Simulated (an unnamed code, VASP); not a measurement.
**TaS2 in two plane-wave programs**

Wanted: the spread between two codes on one cell, functional and k mesh.

Calculated with the unnamed code; plane waves, with VASP 6.6.1 beside it; single point at PBEsol.

### 1. Starting point

Symmetry: Fmm2, No. 42, orthorhombic system. Conventional cell: a = 3.293 Å, b = 22.500 Å, c = 5.679 Å, α = 90.00°, β = 90.00°, γ = 90.00°. Ta has 6 S at 2.87 to 2.91 Å nearest. S has 3 Ta at 2.87 to 2.91 Å nearest. Farther neighbours and most contacts between anions are not listed.

### 2. The unnamed code: single point, PBEsol

The unnamed code runs on its default PAW (the set named soft_2) files.

A single point gives forces, pressure and levels at one fixed geometry, so differences don't come from the geometry; what else differs is listed under the comparison.

input.yaml reads:

```yaml
crystal:
  lattice:
    - [0.0, 11.25, 2.8395]
    - [1.6465, 0.0, 2.8395]
    - [1.6465, 11.25, 0.0]
  atoms:
    - { symbol: Ta, position: [0.92, 0.92, 0.08] }
    - { symbol: S, position: [0.1656, 0.3584, 0.6416] }
    - { symbol: S, position: [0.3584, 0.1656, 0.8344] }
hamiltonian:
  xc: pbesol
  pseudopotentials: { kind: paw }
kpoints:
  mp_grid: { grid: [8, 8, 8] }
scf:
  occupations: { method: gaussian, width: 0.05 }
  n_extra_bands: 4
output:
  forces: true
  stress: true
  eigenvalues: true
```

Run with:

```sh
dft run input.yaml --threads 2 --pin off --max-ram 4608MiB --backend cpu --events-out ev --progress --plain --runs-dir out
```

Numbers of over 12 decimals in the logs are rounded to 6 here.

Output:

```text
basis.fft_grid_basis auto: the FFT boxes are laid along the combinations [[1, 0, -1], [0, 1, 0], [0, 0, 1]] of the cell's own vectors, 3.282, 3.282 and 11.370 Å long. The dense box has 24×24×80 points. Along the cell's own vectors, as sized, it would have 80×24×80, 3.33 times as many. basis.fft_grid_basis: typed keeps the cell's own vectors: state it where this run's energies or levels are differenced outside the engine with another run's, or held beside a run that keeps those vectors.
scf.n_extra_bands = 4 over 13 filled bands (N_el = 25.0): the run solves 17 bands
Engine: dft, aarch64-unknown-linux-gnu
Pseudopotentials: kind: paw
Pseudopotential: Ta, paw, valence charge 13, recommended cutoff 420 eV (normal), Ta.paw
Pseudopotential: S, paw, valence charge 6, recommended cutoff 420 eV (normal), S.paw
Functional definition: PBEsol
  exchange = pbesol_x
  correlation = pbesol_c
Crystal: 3 atoms, lattice volume = 105.193 Å³
Basis set: ecut = 420 eV, 2109 PW (Γ), FFT grids on a1−a3, a2, a3, exchange–correlation on 48×48×160 points (8 copies of the dense FFT grid, shifted against one another)
Bands: 17, of which v1, the nominal top of the filled ones, is band 13 counted from 1 (12 counted from 0)
Symmetry: 4 space group operations
Space group: Fmm2 (ITA 42), of the structure as read, at distance tolerance 4.7e-5 Å
k-points: 95 of 512 (time reversal used)
Non-local potential: Ta, projectors of the file, l = 0: 3, l = 1: 2, l = 2: 2, l = 3: 1
Non-local potential: S, projectors of the file, l = 0: 2, l = 1: 2, l = 2: 2
PAW form: soft (Blöchl's): semilocal exchange-correlation on the pseudo side does not see the compensation charge
PAW frozen core: Ta, regenerated for the run's functional, and the local potential with it (the file was generated under x = pbe(κ = 0.804, μ = 0.219515), c = pbe(β = 0.066725))
PAW frozen core: S, regenerated for the run's functional, and the local potential with it (the file was generated under x = pbe(κ = 0.804, μ = 0.219515), c = pbe(β = 0.066725))
PAW one-centre angular grid: Ta, 590 points (default); XC on 64 Gauss nodes
PAW one-centre angular grid: S, 110 points (default); XC on 64 Gauss nodes
Initial density: superposition of atomic densities (neutral atoms: chi_scale 0, normalization atom), corrected by the library's trained network
Initial wavefunctions: pseudopotential atomic-orbital guess
Functional: x = pbesol(κ = 0.804, μ = 0.123457), c = pbesol(β = 0.046)
SCF iter   1: F=—  HF=-11575.821414 eV  |F-HF|=—  |Δ(HF+E_count)|=         —  Δρ=7.81e-3  dr2=2.24e-1  ethr=1.77e-3  ⟨swp⟩=6.4  Hψ=9450  notcnv=0
preconditioner: auto → LDOS  [metal: Δε(μ)=0.044 eV  Ē_g=6.591 eV  σ=0.050 eV  W_gap=0.46  n_scr=6 (ndim 8)  ℏωp=14.9 eV  f_vac=0.329  D(μ)=4.36/eV (n_scr^D=42)  β→1.0]
SCF iter   2: F=—  HF=-11575.811220 eV  |F-HF|=—  |Δ(HF+E_count)|=   1.02e-2  Δρ=2.76e-3  dr2=8.16e-3  ethr=8.96e-4  ⟨swp⟩=1.0  Hψ=2377  notcnv=0
SCF iter   3: F=—  HF=-11575.810876 eV  |F-HF|=—  |Δ(HF+E_count)|=   3.45e-4  Δρ=2.01e-3  dr2=1.96e-2  ethr=3.26e-5  ⟨swp⟩=2.2  Hψ=2694  notcnv=0  defer=14
SCF iter   4: F=—  HF=-11575.809670 eV  |F-HF|=—  |Δ(HF+E_count)|=   1.21e-3  Δρ=2.38e-4  dr2=1.17e-4  ethr=3.26e-5  ⟨swp⟩=1.8  Hψ=1735  notcnv=0  defer=14
SCF iter   5: F=—  HF=-11575.809644 eV  |F-HF|=—  |Δ(HF+E_count)|=   2.61e-5  Δρ=7.33e-5  dr2=5.11e-6  ethr=4.69e-7  ⟨swp⟩=2.0  Hψ=2414  notcnv=0  defer=14
SCF iter   6: F=—  HF=-11575.809622 eV  |F-HF|=—  |Δ(HF+E_count)|=   2.16e-5  Δρ=2.09e-5  dr2=1.03e-6  ethr=2.04e-8  ⟨swp⟩=2.0  Hψ=2370  notcnv=0  defer=14
SCF iter   7: F=-11575.809622 eV  HF=-11575.809622 eV  |F-HF|=1.32e-8  |Δ(HF+E_count)|=   3.63e-8  Δρ=4.03e-6  dr2=2.69e-8  ethr=4.00e-10  ⟨swp⟩=5.4  Hψ=8335  notcnv=0
SCF 1 converged in 7 iterations: F = -11575.809622 eV  dr2 = 2.69e-8
  greatest PAW one-centre occupation: 1.000 electrons in one spin orbital (limit 2), on the Ta atom at site 0 (counted from 0), in its partial waves of l = 0
SCF converged after 7 iterations
Free energy (F): -11575.809622 eV
Harris-Foulkes:  -11575.809622 eV  (|F-HF|=1.32e-8)
Internal energy: -11575.800630 eV  (E = F + TS)
E sigma→0 (E₀):  -11575.805126 eV
Entropy (-TS):   -0.008992 eV (-2.997 meV/atom)
Fermi energy:    2.684756 eV
--- Per-component energies (eV) ---
  E_band       = -352.795830
  E_kinetic    = 559.693797
  E_local      = -3956.683222  (includes V_loc(G=0)·N_el)
  E_nonlocal   = 72.411660
  E_hartree    = 1731.010217
  E_xc         = -400.685153
  E_vxc        = -367.341559  (∫ρ·V_xc dr)
  E_paw        = -9438.823233  (= ΣΔE_a)
  E_vpaw       = -122.890179  (= ΣTr[D̂ρ^β])
  E_aug_tail   = 0.000157  (compensation charges beyond the density's cutoff)
  E_ewald      = -143.062399
  E_core_change = 0.337545  (= ΣΔE_core)
  E_smearing   = -0.008992  (= −TS)
  E_closure    = -0.000000  (closes the sum)
  Σ components = -11575.809622   (vs F -11575.809622, Δ=0.00e0)
--- Forces (eV/Å), atoms counted from 1 ---
  atom   1  Ta     0.00000000     0.00000000     0.00385025
  atom   2  S      0.00000000     4.04581587    -0.00192280
  atom   3  S      0.00000000    -4.04581587    -0.00192280
  max |Σ_I F_I| component: 4.64e-6 eV/Å
--- Stress (GPa, compression-positive) ---
      -11.058599       0.000000       0.000000
        0.000000     -26.735490       0.000000
        0.000000       0.000000     -10.702994
  P = ⅓ Tr σ = -16.1657 GPa (-161.657 kbar)
--- Band table (eV; the first three rows and the last of 95) ---
  k-point 0: bands = [... 9 lower, 2.4863, 2.4989, 3.1801, 3.3646, 4.6059, 4.7054, 5.5100, 5.6715]
  k-point 1: bands = [... 9 lower, 1.9188, 2.4927, 2.6533, 3.0131, 4.0651, 4.6650, 5.4133, 5.7040]
  k-point 2: bands = [... 9 lower, 1.0508, 2.0211, 2.4280, 2.8244, 3.8051, 5.0008, 5.3119, 5.8391]
  k-point 94: bands = [... 9 lower, 0.5377, 1.7279, 2.0278, 2.6047, 5.2461, 5.2628, 5.8400, 6.5563]
```

Wall time 13 s (2 threads of Arm Neoverse N1, shared host); peak memory 0.48 GiB; 25 s of CPU time.

The column dr2 measures how far the density is from self-consistency, as an energy; F and HF (Harris–Foulkes) agree once it is small.

The run ends at a pressure of -16.17 GPa, with forces up to 4.0 eV/Å.

### 3. VASP: single point, PBEsol

The same cell, functional, mesh and smearing now go to VASP, with its own data sets and cutoff.

Lines of VASP's logs that name or quote its potential files are left out.

INCAR reads:

```
SYSTEM = TaS2
PREC = Accurate
ENCUT = 400
EDIFF = 1E-05
NELM = 100
ISMEAR = 0
SIGMA = 0.05
LREAL = .FALSE.
ALGO = Normal
GGA = PS
NBANDS = 17
LASPH = .TRUE.
LORBIT = 11
LWAVE = .FALSE.
LCHARG = .FALSE.
KPAR = 4
```

POSCAR reads:

```
TaS2
1.0
    0.0000000000     11.2500000000      2.8395000000
    1.6465000000      0.0000000000      2.8395000000
    1.6465000000     11.2500000000      0.0000000000
Ta S
1 2
Direct
    0.9200000000      0.9200000000      0.0800000000
    0.1656000000      0.3584000000      0.6416000000
    0.3584000000      0.1656000000      0.8344000000
```

KPOINTS reads:

```
Automatic mesh
0
Gamma
8 8 8
0 0 0
```

Potentials, in the order of the species: Ta_pv and S (PBE family, release 64).

Run with:

```sh
mpirun -np 4 vasp_std
```

Output:

```text
[banner, memory and clock lines left out]
running    4 mpi-ranks, on    1 nodes
 distrk:  each k-point on    1 cores,    4 groups
 distr:  one band on    1 cores,    1 groups

 POSCAR found type information on POSCAR TaS
 POSCAR found :  2 types and       3 ions
|                                                                             |
|               ----> ADVICE to this user running VASP <----                  |
|                                                                             |
|     You enforced a specific xc type in the INCAR file but a different       |
|     [... a line on the potential file left out ...]
|     I HOPE YOU KNOW WHAT YOU ARE DOING!                                     |
|                                                                             |

 LDA part: xc-table for (Slater+PW92), standard interpolation
 POSCAR, INCAR and KPOINTS ok, starting setup
 FFT: planning ... GRIDC
 FFT: planning ... GRID_SOFT
 FFT: planning ... GRID
 WAVECAR not read
 entering main loop
       N       E                     dE             d eps       ncg     rms          rms(c)
DAV:   1     0.102155861456E+03    0.10216E+03   -0.91066E+03  3686   0.927E+02
DAV:   2    -0.156079197633E+02   -0.11776E+03   -0.11598E+03  4278   0.224E+02
DAV:   3    -0.228173437169E+02   -0.72094E+01   -0.70915E+01  4350   0.507E+01
DAV:   4    -0.229641462234E+02   -0.14680E+00   -0.14606E+00  4237   0.757E+00
DAV:   5    -0.229680364203E+02   -0.38902E-02   -0.38864E-02  4350   0.121E+00    0.112E+01
DAV:   6    -0.231698696597E+02   -0.20183E+00   -0.38449E+01  3901   0.208E+01    0.935E+00
DAV:   7    -0.209432510705E+02    0.22266E+01   -0.13243E+01  3792   0.134E+01    0.392E+00
DAV:   8    -0.208285619762E+02    0.11469E+00   -0.80434E-01  3634   0.550E+00    0.853E-01
DAV:   9    -0.208254321718E+02    0.31298E-02   -0.23565E-02  4129   0.967E-01    0.586E-01
DAV:  10    -0.208229865306E+02    0.24456E-02   -0.18550E-03  4073   0.287E-01    0.301E-01
DAV:  11    -0.208215123378E+02    0.14742E-02   -0.27575E-03  3925   0.276E-01    0.732E-02
DAV:  12    -0.208216182683E+02   -0.10593E-03   -0.31115E-04  3688   0.809E-02    0.426E-02
DAV:  13    -0.208216286442E+02   -0.10376E-04   -0.87905E-04  3961   0.111E-01    0.345E-02
DAV:  14    -0.208216302960E+02   -0.16519E-05   -0.91250E-05  3624   0.556E-02
   1 F= -.20821630E+02 E0= -.20817134E+02  d E =-.899326E-02
```

From OUTCAR (step 3):

```text
ion  position               nearest neighbor table
   1  0.920  0.920  0.080-   2 2.87   3 2.87   2 2.87   3 2.87   2 2.91   3 2.91
   2  0.166  0.358  0.642-   1 2.87   1 2.87   1 2.91
   3  0.358  0.166  0.834-   1 2.87   1 2.87   1 2.91

  LATTYP: Found a face centered orthorhombic cell.
 ALAT       =     3.2930000000
 B/A-ratio  =     1.7245672639
 C/A-ratio  =     6.8326753720

 Subroutine GETGRP returns: Found  4 space group operations
 (whereof  4 operations were pure point group operations)

The static configuration has the point symmetry C_2v.

 Found     95 irreducible k-points:

   k-points           NKPTS =     95   k-points in BZ     NKDIM =     95   number of bands    NBANDS=     17

   dimension x,y,z NGX =    80 NGY =   24 NGZ =   80
   dimension x,y,z NGXF=   160 NGYF=   48 NGZF=  160

   ENCUT  =  400.0 eV  29.40 Ry    5.42 a.u.  18.92  5.35 18.54*2*pi/ulx,y,z

   NELECT =      23.0000    total number of electrons

 k-points in reciprocal lattice and weights: Automatic mesh
   0.00000000  0.00000000  0.00000000       0.002
   0.12500000  0.00000000  0.00000000       0.016
   0.25000000  0.00000000  0.00000000       0.016
   0.37500000  0.00000000  0.00000000       0.016
   0.50000000  0.00000000  0.00000000       0.008
   0.12500000  0.12500000  0.00000000       0.004
   0.25000000  0.12500000  0.00000000       0.016
   0.37500000  0.12500000  0.00000000       0.016
   0.50000000  0.12500000  0.00000000       0.016
[...]
-0.12500000  0.37500000  0.50000000       0.004
   0.00000000  0.50000000  0.50000000       0.002

 average (electrostatic) potential at core
       1 -43.3242       2 -91.2331       3 -91.2331

 E-fermi :  -0.0359

 k-point     1 :       0.0000    0.0000    0.0000
  band No.  band energies     occupation
    ...
      6      -5.3648      2.00000
      7      -2.5212      2.00000
      8      -0.9710      2.00000
      9      -0.2341      2.00000
     10      -0.2215      2.00000
     11       0.4594      0.00000
     12       0.6439      0.00000
     13       1.8836      0.00000
     14       1.9828      0.00000
     15       2.7837      0.00000
    ...

 k-point     2 :       0.1250    0.0000    0.0000
  band No.  band energies     occupation
    ...
      7      -2.5277      2.00000
      8      -0.9511      2.00000
      9      -0.8035      2.00000
     10      -0.2285      2.00000
     11      -0.0671      1.62221
     12       0.2924      0.00000
     13       1.3438      0.00000
     14       1.9419      0.00000
     15       2.6885      0.00000
     16       2.9774      0.00000
    ...

 k-point     3 :       0.2500    0.0000    0.0000
  band No.  band energies     occupation
    ...
      7      -2.6278      2.00000
      8      -2.3783      2.00000
      9      -1.6727      2.00000
     10      -0.7011      2.00000
     11      -0.2929      2.00000
     12       0.1041      0.00007
     13       1.0849      0.00000
     14       2.2759      0.00000
     15       2.5904      0.00000
     16       3.1121      0.00000
    ...

  Total       -7.2821367    -17.5571173     -7.0483340      0.0000000      0.0000000      0.0000000
  in kB     -110.9132116   -267.4100148   -107.3521952      0.0000000      0.0000000      0.0000000
  external PRESSURE =    -161.8918072 kB  Pullay stress =       0.0000000 kB

  energy-cutoff  :      400.00
  volume of cell :      105.19
      direct lattice vectors                 reciprocal lattice vectors
     0.000000000 11.250000000  2.839500000    -0.303674461  0.044444444  0.176087339
     1.646500000  0.000000000  2.839500000     0.303674461 -0.044444444  0.176087339
     1.646500000 11.250000000  0.000000000     0.303674461  0.044444444 -0.176087339

 POSITION                                       TOTAL-FORCE (eV/Angst)
 -----------------------------------------------------------------------------------
      1.64650     11.25000      5.22468         0.000000      0.000000      0.004250
      1.64650      9.08100      1.48790         0.000000      4.045533     -0.002125
      1.64650     13.41900      1.48790         0.000000     -4.045533     -0.002125
 -----------------------------------------------------------------------------------
    total drift:                                0.000005     -0.000003      0.000332

  FREE ENERGIE OF THE ION-ELECTRON SYSTEM (eV)
  ---------------------------------------------------
  free  energy   TOTEN  =       -20.8216302960 eV

  energy  without entropy=      -20.8126370319  energy(sigma->0) =      -20.81713366

 total charge
# of ion       s       p       d       tot
------------------------------------------
    1        0.264   6.083   2.063   8.410
    2        1.379   2.135   0.000   3.514
    3        1.379   2.135   0.000   3.514
--------------------------------------------------
tot          3.022  10.353   2.063  15.438

[... 3 further parts left out ...]
```

This run has no spin polarisation. Its electron count is odd, so without a moment it is a metal by construction.

### 4. Side by side

Known differences besides the potentials themselves: the data sets hold 25 valence electrons in the unnamed code (default PAW (the set named soft_2) files) and 23 in VASP; the cutoff is 420 eV in the unnamed code and 400 eV in VASP; the unnamed code makes its cores anew for this functional, VASP keeps those of its PBE data sets. Total energies have different zeros and are not compared.

Compared:

| quantity | unnamed code | VASP | difference |
| --- | --- | --- | --- |
| pressure (GPa) | -16.17 | -16.19 | +0.02 |

Forces (eV/Å; atoms numbered as in POSCAR):

| atom | unnamed code x, y, z | VASP x, y, z |
| --- | --- | --- |
| Ta1 | 0.000, 0.000, 0.004 | 0.000, 0.000, 0.004 |
| S2 | 0.000, 4.046, -0.002 | 0.000, 4.046, -0.002 |
| S3 | 0.000, -4.046, -0.002 | 0.000, -4.046, -0.002 |

The forces differ by 0.2 meV/Å r.m.s., which is 0.0 % of the r.m.s. force of 1.91 eV/Å (both taken over all components). The unnamed code's pressure holds a Pulay correction of 0.01 GPa; VASP's holds none.

### 5. Summary of results

```
r.m.s. force difference (single point, PBEsol) : 0.011 % of the r.m.s. force
```

The r.m.s. force difference is 0.011 % of the r.m.s. force (single point, PBEsol), within the 3 % picked in this series as the mark of a large difference. How closely two codes agree says nothing of how well the functional describes the real material.

[Lines on the potential files, build, host, timing and source positions are cut from VASP's logs without a mark.]

[Logs are printed without paths, hosts, clocks, repeated set-up lines and the standing remarks that a program may print on its own settings, such as how far it seeks lower states.]

[Hosts, paths, dates, database ids (printed as entryN), source tags and the programs' standing remarks are cut or masked in the printed files.]
